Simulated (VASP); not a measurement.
# YAlGe (Cmcm) in VASP: single point with PBEsol

Aim: the single point of YAlGe with PBEsol.

All numbers are computed with VASP 6.6.1; they aren't measurements. Logs are shortened: lines on timing, memory, paths and dates and some standing lists are left out, and cuts for length are marked.

### Step 1. The cell of the first run

Symmetry: Cmcm, No. 63, orthorhombic system. Conventional cell: a = 4.023 Å, b = 10.321 Å, c = 5.726 Å, α = 90.00°, β = 90.00°, γ = 90.00°. Y (site symmetry m2m) has 5 Ge at 2.91 to 3.05 Å and 6 Al at 3.16 to 3.50 Å and 4 Y at 3.71 Å within 3.8 Å. Al (site symmetry 2/m) has 4 Ge at 2.70 Å and 2 Al at 2.86 Å and 6 Y at 3.16 to 3.50 Å within 3.6 Å. Within 3.6 Å of Ge (site symmetry m2m) lie 4 Al at 2.70 Å and 5 Y at 2.91 to 3.05 Å and 2 Ge at 3.59 Å.

### Step 2. Single point, PBEsol

INCAR reads:

```
SYSTEM = YAlGe
PREC     = Accurate       ! precision mode
ENCUT    = 520            ! plane-wave cutoff, eV
EDIFF    = 1E-7           ! SCF threshold, eV
ISMEAR   = 0              ! smearing method
SIGMA    = 0.1            ! smearing width, eV
LREAL    = .FALSE.        ! projectors in reciprocal space
LASPH    = .TRUE.         ! aspherical terms in the spheres
NELM     = 80             ! most SCF steps
ALGO     = Fast           ! electronic algorithm
ISIF     = 2              ! what is computed and relaxed
LWAVE    = .FALSE.        ! write WAVECAR
LCHARG   = .FALSE.        ! write CHGCAR
GGA      = PS             ! functional
NBANDS   = 37             ! bands
```

KPOINTS reads:

```
regular mesh
0
G
  10 10 6
  0 0 0
```

POSCAR reads:

```
YAlGe
1.0
    2.0117385873     -5.1605135190      0.0000000000
    2.0117385873      5.1605135190      0.0000000000
    0.0000000000      0.0000000000      5.7258554569
Y Al Ge
2 2 2
Direct
    0.6908644492      0.3091355508      0.7500000000
    0.3091355508      0.6908644492      0.2500000000
    0.0000000000      0.0000000000      0.5000000000
    0.0000000000      0.0000000000      0.0000000000
    0.3949616504      0.6050383496      0.7500000000
    0.6050383496      0.3949616504      0.2500000000
```

Potentials or basis: VASP PAW PBE potentials, release 64 (Y_sv, Al, Ge_d).

Started as:

```console
$ cat potpaw_PBE.64/Y_sv/POTCAR potpaw_PBE.64/Al/POTCAR potpaw_PBE.64/Ge_d/POTCAR > POTCAR
$ mpirun -np 1 vasp_std > vasp.out
```

OUTCAR:

```text
SYSTEM = YAlGe
   PREC = Accurate
   ENCUT = 520
   EDIFF = 1E-7
   ISMEAR = 0
   LREAL = .FALSE.
   LASPH = .TRUE.
   NELM = 80
   ISIF = 2
   GGA = PS

 ion  position               nearest neighbor table
   1  0.691  0.309  0.750-   5 2.91   5 2.91   6 3.00   6 3.00   5 3.05   3 3.16   4 3.16   3 3.16
                             4 3.16   3 3.50   4 3.50   2 3.71   2 3.71   2 3.71   2 3.71
   2  0.309  0.691  0.250-   6 2.91   6 2.91   5 3.00   5 3.00   6 3.05   4 3.16   3 3.16   4 3.16
                             3 3.16   3 3.50   4 3.50   1 3.71   1 3.71   1 3.71   1 3.71
   3  0.000  0.000  0.500-   6 2.70   5 2.70   6 2.70   5 2.70   4 2.86   4 2.86   1 3.16   2 3.16
                             2 3.16   1 3.16   1 3.50   2 3.50
   4  0.000  0.000  0.000-   6 2.70   5 2.70   6 2.70   5 2.70   3 2.86   3 2.86   1 3.16   2 3.16
                             2 3.16   1 3.16   1 3.50   2 3.50
   5  0.395  0.605  0.750-   3 2.70   4 2.70   3 2.70   4 2.70   1 2.91   1 2.91   2 3.00   2 3.00
                             1 3.05
   6  0.605  0.395  0.250-   3 2.70   4 2.70   3 2.70   4 2.70   2 2.91   2 2.91   1 3.00   1 3.00
                             2 3.05

  LATTYP: Found a base centered orthorhombic cell.
 ALAT       =     4.0234771746
 B/A-ratio  =     2.5652008425
 C/A-ratio  =     1.4231112067

  Lattice vectors:

 A1 = (   2.0117385873,  -5.1605135190,   0.0000000000)
 A2 = (   2.0117385873,   5.1605135190,   0.0000000000)
 A3 = (   0.0000000000,   0.0000000000,   5.7258554569)

Analysis of symmetry for initial positions (statically):
=====================================================================
 Subroutine PRICEL returns:
 Original cell was already a primitive cell.

 Routine SETGRP: Setting up the symmetry group for a
 base centered orthorhombic supercell.

 Subroutine GETGRP returns: Found  8 space group operations
 (whereof  4 operations were pure point group operations)
 out of a pool of  8 trial point group operations.

The static configuration has the point symmetry C_2h.
 The point group associated with its full space group is D_2h.

Analysis of symmetry for dynamics (positions and initial velocities):
=====================================================================
 Subroutine PRICEL returns:
 Original cell was already a primitive cell.

 Routine SETGRP: Setting up the symmetry group for a
 base centered orthorhombic supercell.

 Subroutine GETGRP returns: Found  8 space group operations
 (whereof  4 operations were pure point group operations)
 out of a pool of  8 trial point group operations.

The dynamic configuration has the point symmetry C_2h.
 The point group associated with its full space group is D_2h.

 Subroutine INISYM returns: Found  8 space group operations
 (whereof  4 operations are pure point group operations),
 and found     1 'primitive' translations

----------------------------------------------------------------------------------------

                                     Primitive cell

  volume of cell :     118.8871

  direct lattice vectors                    reciprocal lattice vectors
     2.011738587 -5.160513519  0.000000000     0.248541238 -0.096889582  0.000000000
     2.011738587  5.160513519  0.000000000     0.248541238  0.096889582  0.000000000
     0.000000000  0.000000000  5.725855457     0.000000000  0.000000000  0.174646393

  length of vectors
     5.538771698  5.538771698  5.725855457     0.266758952  0.266758952  0.174646393

  position of ions in fractional coordinates (direct lattice)
     0.690864449  0.309135551  0.750000000
     0.309135551  0.690864449  0.250000000
     0.000000000  0.000000000  0.500000000
     0.000000000  0.000000000  0.000000000
     0.394961650  0.605038350  0.750000000
     0.605038350  0.394961650  0.250000000

  ion indices of the primitive-cell ions
   primitive index   ion index
                 1           1
                 2           2
                 3           3
                 4           4
                 5           5
                 6           6

----------------------------------------------------------------------------------------

 KPOINTS: regular mesh

Automatic generation of k-mesh.
 Grid dimensions read from file:
 generate k-points for:   10   10    6

 Generating k-lattice:

  Cartesian coordinates                     Fractional coordinates (reciprocal lattice)
     0.024854124 -0.009688958  0.000000000     0.100000000  0.000000000  0.000000000
     0.024854124  0.009688958  0.000000000     0.000000000  0.100000000  0.000000000
     0.000000000  0.000000000  0.029107732     0.000000000  0.000000000  0.166666667

  Length of vectors
     0.026675895  0.026675895  0.029107732

  Shift w.r.t. Gamma in fractional coordinates (k-lattice)
     0.000000000  0.000000000  0.000000000

 Subroutine IBZKPT returns following result:
 ===========================================

 Found    124 irreducible k-points:

 Following reciprocal coordinates:
            Coordinates               Weight
  0.000000  0.000000  0.000000      1.000000
  0.100000  0.000000  0.000000      4.000000
  0.200000  0.000000  0.000000      4.000000
  0.300000  0.000000  0.000000      4.000000
  0.400000  0.000000  0.000000      4.000000
  0.500000  0.000000  0.000000      2.000000
[... 16 lines left out ...]
  0.300000  0.300000  0.000000      2.000000
  0.400000  0.300000  0.000000      4.000000
 [... further k-points ...]
   k-points           NKPTS =    124   k-points in BZ     NKDIM =    124   number of bands    NBANDS=     37
   number of dos      NEDOS =    301   number of ions     NIONS =      6
   total plane-waves  NPLWV =  84672
   dimension x,y,z NGX =    42 NGY =   42 NGZ =   48
   dimension x,y,z NGXF=    84 NGYF=   84 NGZF=   96
   ions per type =               2   2   2
   NGX,Y,Z   is equivalent  to a cutoff of  12.61, 12.61, 13.94 a.u.
   NGXF,Y,Z  is equivalent  to a cutoff of  25.21, 25.21, 27.87 a.u.
 SYSTEM =  YAlGe
   PREC   = accura    normal or accurate (medium, high low for compatibility)
   ISTART =      0    job   : 0-new  1-cont  2-samecut
   ICHARG =      2    charge: 1-file 2-atom 10-const
   ISPIN  =      1    spin polarized calculation?
   LNONCOLLINEAR =      F non collinear calculations
   LSORBIT =      F    spin-orbit coupling
   LASPH  =      T    aspherical Exc in radial PAW
   ENCUT  =  520.0 eV  38.22 Ry    6.18 a.u.  10.30 10.30 10.65*2*pi/ulx,y,z
   NELM   =     80;   NELMIN=  2; NELMDL= -5     # of ELM steps
   EDIFF  = 0.1E-06   stopping-criterion for ELM
   LREAL  =      F    real-space projection
   EDIFFG = 0.1E-05   stopping-criterion for IOM
   NSW    =      0    number of steps for IOM
   IBRION =     -1    ionic relax: 0-MD 1-quasi-New 2-CG
   NFREE  =      0    steps in history (QN), initial steepest desc. (CG)
   ISIF   =      2    stress and relaxation
   ISYM   =      2    0-nonsym 1-usesym 2-fastsym
   POTIM  = 0.5000    time-step for ionic-motion
   TEBEG  =    0.0;   TEEND  =   0.0 temperature during run
   PSTRESS=    0.0 pullay stress
   NELECT =      56.0000    total number of electrons
   NUPDOWN=      -1.0000    fix difference up-down
   EMIN   =  10.00;   EMAX   =-10.00  energy-range for DOS
   EFERMI =   0.00;   METHOD = LEGACY
   ISMEAR =     0;   SIGMA  =   0.10  broadening in eV -4-tet -1-fermi 0-gaus
   EFERMI_NEDOS =   21; number of points for ismear=-14 and -15
   IALGO  =     68    algorithm
   IMIX   =      4    mixing-type and parameters
     AMIX     =   0.40;   BMIX     =  1.00
     AMIX_MAG =   1.60;   BMIX_MAG =  1.00
  volume/ion in A,a.u.               =      19.81       133.71
  Fermi-wavevector in a.u.,A,eV,Ry     =   1.273775  2.407085 22.075474  1.622502
  Thomas-Fermi vector in A             =   2.406579
   LORBIT       =      0    0 simple, 1 ext, 2 COOP (PROOUT), +10 PAW based schemes
   GGA     = PS    functional components
   LHFCALC =     F    Hartree Fock is set to
   AEXX    =    0.0000 exact exchange contribution
   IVDW    =     0    specifies the selected vdW correction
   LEPSILON=     F    determine dielectric tensor
   LRPA    =     F    only Hartree local field effects (RPA)
 non-spin polarized calculation
 RMM-DIIS sequential band-by-band and
 Gauss-broadening in eV      SIGMA  =   0.10
  energy-cutoff  :      520.00
  volume of cell :      118.89
 maximum number of plane-waves:      3228
 NGX is ok and might be reduce to    42
   NGX = 21   NGY = 21   NGZ = 21

 number of electron      55.9999987 magnetization

 Free energy of the ion-electron system (eV)
  ---------------------------------------------------
  ext. energy  EPLUGINS =         0.00000000
  ---------------------------------------------------
  free energy    TOTEN  =       -36.04710493 eV

  energy without entropy =      -36.03844133  energy(sigma->0) =      -36.04277313

 E-fermi :   6.0973     XC(G=0): -10.8220

 val. band max:        6.0885741570   @ k =   0.2000   0.1000   0.1667
 cond. band min:       6.1126064270   @ k =   0.3000   0.2000   0.0000
 fundamental gap:      0.0240322700
 Fermi energy:         6.0972789936

 k-point     1 :       0.0000    0.0000    0.0000
  band No.  band energies     occupation
      1     -36.1260      2.00000
      2     -36.0943      2.00000
      3     -17.9490      2.00000
      4     -17.9363      2.00000
      5     -17.9357      2.00000
      6     -17.9344      2.00000
[... 29 lines left out ...]
     36      10.2610      0.00000
     37      10.4852      0.00000

 k-point     2 :       0.1000    0.0000    0.0000
  band No.  band energies     occupation
      1     -36.1247      2.00000
      2     -36.0946      2.00000
      3     -17.9481      2.00000
      4     -17.9371      2.00000
      5     -17.9346      2.00000
      6     -17.9343      2.00000
[... 29 lines left out ...]
     36      10.5193      0.00000
     37      10.6560      0.00000
[... 838 lines left out ...]
     36      10.4003      0.00000
     37      11.3318      0.00000

 k-point    24 :       0.4000    0.3000    0.0000
  band No.  band energies     occupation
      1     -36.1154      2.00000
      2     -36.0975      2.00000
      3     -17.9385      2.00000
      4     -17.9377      2.00000
      5     -17.9329      2.00000
      6     -17.9316      2.00000
[... 29 lines left out ...]
     36      10.5220      0.00000
     37      11.5255      0.00000

 [... further k-points ...]

------------------------ aborting loop because EDIFF is reached ----------------------------------------

  FORCE on cell =-STRESS in cart. coord.  units (eV):
  Direction    XX          YY          ZZ          XY          YZ          ZX
  --------------------------------------------------------------------------------------
  -------------------------------------------------------------------------------------
  Total       -0.0141162     -0.0190732     -0.0063709      0.0000000      0.0000000      0.0000000
  in kB       -0.1902369     -0.2570387     -0.0858567      0.0000000      0.0000000      0.0000000
  external PRESSURE =      -0.1777108 kB  Pullay stress =       0.0000000 kB

 VOLUME and BASIS-vectors are now :
 -----------------------------------------------------------------------------
  energy-cutoff  :      520.00
  volume of cell :      118.89
      direct lattice vectors                 reciprocal lattice vectors
     2.011738587 -5.160513519  0.000000000     0.248541238 -0.096889582  0.000000000
     2.011738587  5.160513519  0.000000000     0.248541238  0.096889582  0.000000000
     0.000000000  0.000000000  5.725855457     0.000000000  0.000000000  0.174646393

 POSITION                                       TOTAL-FORCE (eV/Angst)
 -----------------------------------------------------------------------------------
      2.01174     -1.96992      4.29439         0.000000      0.000396     -0.000000
      2.01174      1.96992      1.43146         0.000000     -0.000396      0.000000
      0.00000      0.00000      2.86293         0.000000      0.000000      0.000000
      0.00000      0.00000      0.00000        -0.000000     -0.000000      0.000000
      2.01174      1.08410      4.29439         0.000000      0.001980      0.000000
      2.01174     -1.08410      1.43146         0.000000     -0.001980      0.000000
 -----------------------------------------------------------------------------------
    total drift:                                0.000000      0.000000     -0.000000

  FREE ENERGIE OF THE ION-ELECTRON SYSTEM (eV)
  ---------------------------------------------------
  free  energy   TOTEN  =       -36.0471049344 eV

  energy  without entropy=      -36.0384413287  energy(sigma->0) =      -36.04277313
```

Wall time 43 min (1 thread of Intel Xeon Platinum 8259CL at 2.50GHz (Skylake/Cascade Lake), shared host); peak memory 0.67 GiB.

What came out:

```yaml
Free_energy: -36.0471 eV
Pressure: 0.0 GPa
Band_gap_on_the_k_mesh: zero (bands 28 and 29 overlap by 1.46 eV)
```

Caveat: the PAW data sets were made with another functional, which shifts forces and pressure a little.

The gap in the log of VASP goes by the Fermi energy; the results here count the filled bands.